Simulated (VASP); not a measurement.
# LaS (Fm-3m) in VASP: notebook

Runs on LaS. Level: PBEsol. Tasks: single point.

All numbers are computed with VASP 6.6.1; they aren't measurements. Logs are shortened: lines on timing, memory, paths and dates and some standing lists are left out, and cuts for length are marked.

## 1. The cell of the first run

Symmetry: Fm-3m, No. 225, cubic system. Conventional cell: a = 5.206 Å, b = 5.206 Å, c = 5.206 Å, α = 90.00°, β = 90.00°, γ = 90.00°. La (site symmetry m-3m) has 6 S at 2.60 Å within 3.4 Å. Within 3.4 Å of S (site symmetry m-3m) lie 6 La at 2.60 Å.

## 2. Single point, PBEsol

File INCAR:

```
SYSTEM = LaS
PREC     = Accurate       ! precision mode
ENCUT    = 500            ! plane-wave cutoff, eV
EDIFF    = 1E-6           ! SCF threshold, eV
ISMEAR   = 0              ! smearing method
SIGMA    = 0.1            ! smearing width, eV
LREAL    = .FALSE.        ! projectors in reciprocal space
LASPH    = .TRUE.         ! aspherical terms in the spheres
NELM     = 200            ! most SCF steps
ALGO     = Normal         ! electronic algorithm
ISIF     = 2              ! what is computed and relaxed
LWAVE    = .FALSE.        ! write WAVECAR
LCHARG   = .FALSE.        ! write CHGCAR
GGA      = PS             ! functional
NBANDS   = 16             ! bands
GGA_COMPAT= .FALSE.      
LMAXMIX  = 6              ! l up to which the mixer works
```

File KPOINTS:

```
regular mesh
0
G
  14 14 14
  0 0 0
```

File POSCAR:

```
LaS
1.0
    0.0000000000      2.6031123111      2.6031123111
    2.6031123111      0.0000000000      2.6031123111
    2.6031123111      2.6031123111      0.0000000000
La S
1 1
Direct
    0.0000000000      0.0000000000      0.0000000000
    0.5000000000      0.5000000000      0.5000000000
```

Potentials or basis: VASP PAW PBE potentials, release 64 (La, S).

Launch:

```bash
$ cat potpaw_PBE.64/La/POTCAR potpaw_PBE.64/S/POTCAR > POTCAR
$ mpirun -np 1 vasp_std > vasp.out
```

OUTCAR:

```text
SYSTEM = LaS
   PREC = Accurate
   ENCUT = 500
   EDIFF = 1E-6
   ISMEAR = 0
   LREAL = .FALSE.
   LASPH = .TRUE.
   NELM = 200
   ISIF = 2
   GGA = PS

 ion  position               nearest neighbor table
   1  0.000  0.000  0.000-   2 2.60   2 2.60   2 2.60   2 2.60   2 2.60   2 2.60
   2  0.500  0.500  0.500-   1 2.60   1 2.60   1 2.60   1 2.60   1 2.60   1 2.60

  LATTYP: Found a face centered cubic cell.
 ALAT       =     5.2062246222

  Lattice vectors:

 A1 = (   0.0000000000,   2.6031123111,   2.6031123111)
 A2 = (   2.6031123111,   0.0000000000,   2.6031123111)
 A3 = (   2.6031123111,   2.6031123111,   0.0000000000)

Analysis of symmetry for initial positions (statically):
=====================================================================
 Subroutine PRICEL returns:
 Original cell was already a primitive cell.

 Routine SETGRP: Setting up the symmetry group for a
 face centered cubic supercell.

 Subroutine GETGRP returns: Found 48 space group operations
 (whereof 48 operations were pure point group operations)
 out of a pool of 48 trial point group operations.

The static configuration has the point symmetry O_h .

Analysis of symmetry for dynamics (positions and initial velocities):
=====================================================================
 Subroutine PRICEL returns:
 Original cell was already a primitive cell.

 Routine SETGRP: Setting up the symmetry group for a
 face centered cubic supercell.

 Subroutine GETGRP returns: Found 48 space group operations
 (whereof 48 operations were pure point group operations)
 out of a pool of 48 trial point group operations.

The dynamic configuration has the point symmetry O_h .

 Subroutine INISYM returns: Found 48 space group operations
 (whereof 48 operations are pure point group operations),
 and found     1 'primitive' translations

----------------------------------------------------------------------------------------

                                     Primitive cell

  volume of cell :      35.2784

  direct lattice vectors                    reciprocal lattice vectors
     0.000000000  2.603112311  2.603112311    -0.192077767  0.192077767  0.192077767
     2.603112311  0.000000000  2.603112311     0.192077767 -0.192077767  0.192077767
     2.603112311  2.603112311  0.000000000     0.192077767  0.192077767 -0.192077767

  length of vectors
     3.681356735  3.681356735  3.681356735     0.332688451  0.332688451  0.332688451

  position of ions in fractional coordinates (direct lattice)
     0.000000000  0.000000000  0.000000000
     0.500000000  0.500000000  0.500000000

  ion indices of the primitive-cell ions
   primitive index   ion index
                 1           1
                 2           2

----------------------------------------------------------------------------------------

 KPOINTS: regular mesh

Automatic generation of k-mesh.
 Grid dimensions read from file:
 generate k-points for:   14   14   14

 Generating k-lattice:

  Cartesian coordinates                     Fractional coordinates (reciprocal lattice)
    -0.013719841  0.013719841  0.013719841     0.071428571  0.000000000  0.000000000
     0.013719841 -0.013719841  0.013719841     0.000000000  0.071428571  0.000000000
     0.013719841  0.013719841 -0.013719841     0.000000000  0.000000000  0.071428571

  Length of vectors
     0.023763461  0.023763461  0.023763461

  Shift w.r.t. Gamma in fractional coordinates (k-lattice)
     0.000000000  0.000000000  0.000000000

 Subroutine IBZKPT returns following result:
 ===========================================

 Found    104 irreducible k-points:

 Following reciprocal coordinates:
            Coordinates               Weight
  0.000000  0.000000  0.000000      1.000000
  0.071429  0.000000  0.000000      8.000000
  0.142857  0.000000  0.000000      8.000000
  0.214286  0.000000  0.000000      8.000000
  0.285714  0.000000  0.000000      8.000000
  0.357143  0.000000  0.000000      8.000000
[... 16 lines left out ...]
  0.214286  0.142857  0.000000     24.000000
  0.285714  0.142857  0.000000     24.000000
 [... further k-points ...]
   k-points           NKPTS =    104   k-points in BZ     NKDIM =    104   number of bands    NBANDS=     16
   number of dos      NEDOS =    301   number of ions     NIONS =      2
   total plane-waves  NPLWV =  21952
   dimension x,y,z NGX =    28 NGY =   28 NGZ =   28
   dimension x,y,z NGXF=    56 NGYF=   56 NGZF=   56
   ions per type =               1   1
   NGX,Y,Z   is equivalent  to a cutoff of  12.64, 12.64, 12.64 a.u.
   NGXF,Y,Z  is equivalent  to a cutoff of  25.29, 25.29, 25.29 a.u.
 SYSTEM =  LaS
   PREC   = accura    normal or accurate (medium, high low for compatibility)
   ISTART =      0    job   : 0-new  1-cont  2-samecut
   ICHARG =      2    charge: 1-file 2-atom 10-const
   ISPIN  =      1    spin polarized calculation?
   LNONCOLLINEAR =      F non collinear calculations
   LSORBIT =      F    spin-orbit coupling
   LASPH  =      T    aspherical Exc in radial PAW
   ENCUT  =  500.0 eV  36.75 Ry    6.06 a.u.   6.71  6.71  6.71*2*pi/ulx,y,z
   NELM   =    200;   NELMIN=  2; NELMDL= -5     # of ELM steps
   EDIFF  = 0.1E-05   stopping-criterion for ELM
   LREAL  =      F    real-space projection
   EDIFFG = 0.1E-04   stopping-criterion for IOM
   NSW    =      0    number of steps for IOM
   IBRION =     -1    ionic relax: 0-MD 1-quasi-New 2-CG
   NFREE  =      0    steps in history (QN), initial steepest desc. (CG)
   ISIF   =      2    stress and relaxation
   ISYM   =      2    0-nonsym 1-usesym 2-fastsym
   POTIM  = 0.5000    time-step for ionic-motion
   TEBEG  =    0.0;   TEEND  =   0.0 temperature during run
   PSTRESS=    0.0 pullay stress
   NELECT =      17.0000    total number of electrons
   NUPDOWN=      -1.0000    fix difference up-down
   EMIN   =  10.00;   EMAX   =-10.00  energy-range for DOS
   EFERMI =   0.00;   METHOD = LEGACY
   ISMEAR =     0;   SIGMA  =   0.10  broadening in eV -4-tet -1-fermi 0-gaus
   EFERMI_NEDOS =   21; number of points for ismear=-14 and -15
   IALGO  =     38    algorithm
   IMIX   =      4    mixing-type and parameters
     AMIX     =   0.40;   BMIX     =  1.00
     AMIX_MAG =   1.60;   BMIX_MAG =  1.00
  volume/ion in A,a.u.               =      17.64       119.04
  Fermi-wavevector in a.u.,A,eV,Ry     =   1.283477  2.425421 22.413072  1.647314
  Thomas-Fermi vector in A             =   2.415728
   LORBIT       =      0    0 simple, 1 ext, 2 COOP (PROOUT), +10 PAW based schemes
   GGA     = PS    functional components
   LHFCALC =     F    Hartree Fock is set to
   AEXX    =    0.0000 exact exchange contribution
   IVDW    =     0    specifies the selected vdW correction
   LEPSILON=     F    determine dielectric tensor
   LRPA    =     F    only Hartree local field effects (RPA)
 non-spin polarized calculation
 Gauss-broadening in eV      SIGMA  =   0.10
  energy-cutoff  :      500.00
  volume of cell :       35.28
 maximum number of plane-waves:       934
   NGX = 13   NGY = 13   NGZ = 13

 number of electron      17.0000000 magnetization

 Free energy of the ion-electron system (eV)
  ---------------------------------------------------
  ext. energy  EPLUGINS =         0.00000000
  ---------------------------------------------------
  free energy    TOTEN  =       -12.29821844 eV

  energy without entropy =      -12.29374506  energy(sigma->0) =      -12.29598175

 E-fermi :  12.5270     XC(G=0): -11.8825

 val. band max:       12.5258191481   @ k =  -0.1429   0.0714   0.0000
 cond. band min:      12.5472255183   @ k =  -0.4286   0.2857   0.0714
 fundamental gap:      0.0214063702
 Fermi energy:        12.5270047925

 k-point     1 :       0.0000    0.0000    0.0000
  band No.  band energies     occupation
      1     -19.3459      2.00000
      2      -2.5181      2.00000
      3      -2.5181      2.00000
      4      -2.5181      2.00000
      5      -1.3192      2.00000
      6       9.6440      2.00000
[... 8 lines left out ...]
     15      16.7610      0.00000
     16      16.7610      0.00000

 k-point     2 :       0.0714    0.0000    0.0000
  band No.  band energies     occupation
      1     -19.3273      2.00000
      2      -3.0063      2.00000
      3      -2.5253      2.00000
      4      -2.5253      2.00000
      5      -0.8343      2.00000
      6       9.4113      2.00000
[... 8 lines left out ...]
     15      16.7629      0.00000
     16      16.7751      0.00000

 k-point     3 :       0.1429    0.0000    0.0000
  band No.  band energies     occupation
      1     -19.2745      2.00000
      2      -3.7938      2.00000
      3      -2.5453      2.00000
      4      -2.5453      2.00000
      5      -0.0553      2.00000
      6       8.8320      2.00000
[... 8 lines left out ...]
     15      16.7680      0.00000
     16      16.8193      0.00000

 k-point     4 :       0.2143    0.0000    0.0000
  band No.  band energies     occupation
      1     -19.1965      2.00000
      2      -4.5544      2.00000
      3      -2.5735      2.00000
      4      -2.5735      2.00000
      5       0.6965      2.00000
      6       8.1137      2.00000
[... 8 lines left out ...]
     15      16.7756      0.00000
     16      16.8981      0.00000
[... 324 lines left out ...]
 k-point    22 :       0.1429    0.1429    0.0000
  band No.  band energies     occupation
      1     -19.2513      2.00000
      2      -3.7899      2.00000
      3      -2.7019      2.00000
      4      -2.7019      2.00000
      5       0.1042      2.00000
      6       7.8012      2.00000
[... 8 lines left out ...]
     15      16.7408      0.00000
     16      16.8575      0.00000

 k-point    23 :       0.2143    0.1429    0.0000
  band No.  band energies     occupation
      1     -19.1938      2.00000
      2      -4.2421      2.00000
      3      -2.7804      2.00000
      4      -2.7461      2.00000
      5       0.4610      2.00000
      6       7.4138      2.00000
[... 8 lines left out ...]
     15      16.7292      0.00000
     16      16.9225      0.00000

 k-point    24 :       0.2857    0.1429    0.0000
  band No.  band energies     occupation
      1     -19.1173      2.00000
      2      -4.7857      2.00000
      3      -2.8387      2.00000
      4      -2.7763      2.00000
      5       0.8070      2.00000
      6       7.2014      2.00000
[... 8 lines left out ...]
     15      16.7168      0.00000
     16      17.0101      0.00000

 [... further k-points ...]

------------------------ aborting loop because EDIFF is reached ----------------------------------------

  FORCE on cell =-STRESS in cart. coord.  units (eV):
  Direction    XX          YY          ZZ          XY          YZ          ZX
  --------------------------------------------------------------------------------------
  -------------------------------------------------------------------------------------
  Total       13.1577181     13.1577181     13.1577181      0.0000000      0.0000000      0.0000000
  in kB      597.5612754    597.5612754    597.5612754      0.0000000      0.0000000      0.0000000
  external PRESSURE =     597.5612754 kB  Pullay stress =       0.0000000 kB

 VOLUME and BASIS-vectors are now :
 -----------------------------------------------------------------------------
  energy-cutoff  :      500.00
  volume of cell :       35.28
      direct lattice vectors                 reciprocal lattice vectors
     0.000000000  2.603112311  2.603112311    -0.192077767  0.192077767  0.192077767
     2.603112311  0.000000000  2.603112311     0.192077767 -0.192077767  0.192077767
     2.603112311  2.603112311  0.000000000     0.192077767  0.192077767 -0.192077767

 POSITION                                       TOTAL-FORCE (eV/Angst)
 -----------------------------------------------------------------------------------
      0.00000      0.00000      0.00000        -0.000000      0.000000      0.000000
      2.60311      2.60311      2.60311         0.000000     -0.000000     -0.000000
 -----------------------------------------------------------------------------------
    total drift:                                0.000000      0.000000      0.000000

  FREE ENERGIE OF THE ION-ELECTRON SYSTEM (eV)
  ---------------------------------------------------
  free  energy   TOTEN  =       -12.2982184353 eV

  energy  without entropy=      -12.2937450614  energy(sigma->0) =      -12.29598175
```

Run time: 64 s. Hardware: 1 thread of Intel Xeon 8481C, shared host; peak memory 0.22 GiB.

Results:

| Property | Result |
| --- | --- |
| Free energy | -12.2982 eV |
| Pressure | 59.8 GPa |
| Band gap on the k mesh | zero (an odd number of electrons rules out a gap without spin polarisation) |

Caveat: the cell stands under pressure; the PAW data sets were made with another functional, which shifts forces and pressure a little; spin-orbit coupling is left out, which moves the levels of the heavy elements; an odd number of electrons without spin polarisation forces a metal; a magnetic or distorted state may lie lower.

## 3. Single point, PBEsol

This run uses another cell than the first one, of 24.47 Å³/atom.

File INCAR:

```
SYSTEM = LaS
PREC = Accurate
ENCUT = 500
EDIFF = 1E-6
ISMEAR = 0
SIGMA = 0.1
LREAL = .False.
LASPH = .True.
NELM = 200
ALGO = Normal
ISIF = 2
LWAVE = .False.
LCHARG = .True.
GGA = PS
LELF = .True.
LVHAR = .True.
NBANDS = 16
GGA_COMPAT = .False.
LMAXMIX = 6
```

File KPOINTS:

```
Automatic mesh
0
Gamma
  14 14 14
  0 0 0
```

File POSCAR:

```
LaS
1.0
    0.0000000000      2.9030972249      2.9030972249
    2.9030972249      0.0000000000      2.9030972249
    2.9030972249      2.9030972249      0.0000000000
La S
1 1
Direct
    0.0000000000      0.0000000000      0.0000000000
    0.5000000000      0.5000000000      0.5000000000
```

Potentials or basis: VASP PAW PBE potentials, release 64 (La, S).

Launch:

```bash
$ cat potpaw_PBE.64/La/POTCAR potpaw_PBE.64/S/POTCAR > POTCAR
$ mpirun -np 1 vasp_std > vasp.out
```

OUTCAR:

```text
SYSTEM = LaS
   PREC = Accurate
   ENCUT = 500
   EDIFF = 1E-6
   ISMEAR = 0
   LREAL = .False.
   LASPH = .True.
   NELM = 200
   ISIF = 2
   GGA = PS

 ion  position               nearest neighbor table
   1  0.000  0.000  0.000-   2 2.90   2 2.90   2 2.90   2 2.90   2 2.90   2 2.90
   2  0.500  0.500  0.500-   1 2.90   1 2.90   1 2.90   1 2.90   1 2.90   1 2.90

  LATTYP: Found a face centered cubic cell.
 ALAT       =     5.8061944498

  Lattice vectors:

 A1 = (   0.0000000000,   2.9030972249,   2.9030972249)
 A2 = (   2.9030972249,   0.0000000000,   2.9030972249)
 A3 = (   2.9030972249,   2.9030972249,   0.0000000000)

Analysis of symmetry for initial positions (statically):
=====================================================================
 Subroutine PRICEL returns:
 Original cell was already a primitive cell.

 Routine SETGRP: Setting up the symmetry group for a
 face centered cubic supercell.

 Subroutine GETGRP returns: Found 48 space group operations
 (whereof 48 operations were pure point group operations)
 out of a pool of 48 trial point group operations.

The static configuration has the point symmetry O_h .

Analysis of symmetry for dynamics (positions and initial velocities):
=====================================================================
[... 164 lines left out ...]
 Fermi energy:         9.0100873635

 k-point     1 :       0.0000    0.0000    0.0000
  band No.  band energies     occupation
      1     -23.9186      2.00000
      2      -7.4231      2.00000
      3      -7.4231      2.00000
      4      -7.4231      2.00000
      5      -4.8814      2.00000
      6       5.7882      2.00000
[... 433 lines left out ...]
      3      -7.5302      2.00000
      4      -7.5107      2.00000
      5      -4.0154      2.00000
      6       4.0369      2.00000
[... 8 lines left out ...]
     15      11.2916      0.00000
     16      11.4620      0.00000

 [... further k-points ...]

------------------------ aborting loop because EDIFF is reached ----------------------------------------

  FORCE on cell =-STRESS in cart. coord.  units (eV):
  Direction    XX          YY          ZZ          XY          YZ          ZX
  --------------------------------------------------------------------------------------
  -------------------------------------------------------------------------------------
  Total       -0.0413562     -0.0413562     -0.0413562      0.0000000     -0.0000000     -0.0000000
  in kB       -1.3540552     -1.3540552     -1.3540552      0.0000000     -0.0000000     -0.0000000
  external PRESSURE =      -1.3540552 kB  Pullay stress =       0.0000000 kB

 VOLUME and BASIS-vectors are now :
 -----------------------------------------------------------------------------
  energy-cutoff  :      500.00
  volume of cell :       48.93
      direct lattice vectors                 reciprocal lattice vectors
     0.000000000  2.903097225  2.903097225    -0.172229850  0.172229850  0.172229850
     2.903097225  0.000000000  2.903097225     0.172229850 -0.172229850  0.172229850
     2.903097225  2.903097225  0.000000000     0.172229850  0.172229850 -0.172229850

 POSITION                                       TOTAL-FORCE (eV/Angst)
 -----------------------------------------------------------------------------------
      0.00000      0.00000      0.00000        -0.000000      0.000000      0.000000
      2.90310      2.90310      2.90310         0.000000     -0.000000     -0.000000
 -----------------------------------------------------------------------------------
    total drift:                               -0.000000      0.000000      0.000000

  FREE ENERGIE OF THE ION-ELECTRON SYSTEM (eV)
  ---------------------------------------------------
  free  energy   TOTEN  =       -14.2010430801 eV

  energy  without entropy=      -14.1952239931  energy(sigma->0) =      -14.19813354
```

It took 87 s on 1 thread of Intel Xeon 8481C, shared host; peak memory 0.25 GiB.

Results:

* Free energy: -14.2010 eV
* Pressure: -0.1 GPa
* Band gap on the k mesh: zero (an odd number of electrons rules out a gap without spin polarisation)

Caveat: the PAW data sets were made with another functional, which shifts forces and pressure a little; spin-orbit coupling is left out, which moves the levels of the heavy elements; an odd number of electrons without spin polarisation forces a metal; a magnetic or distorted state may lie lower.

The gap in the log of VASP goes by the Fermi energy; the results here count the filled bands.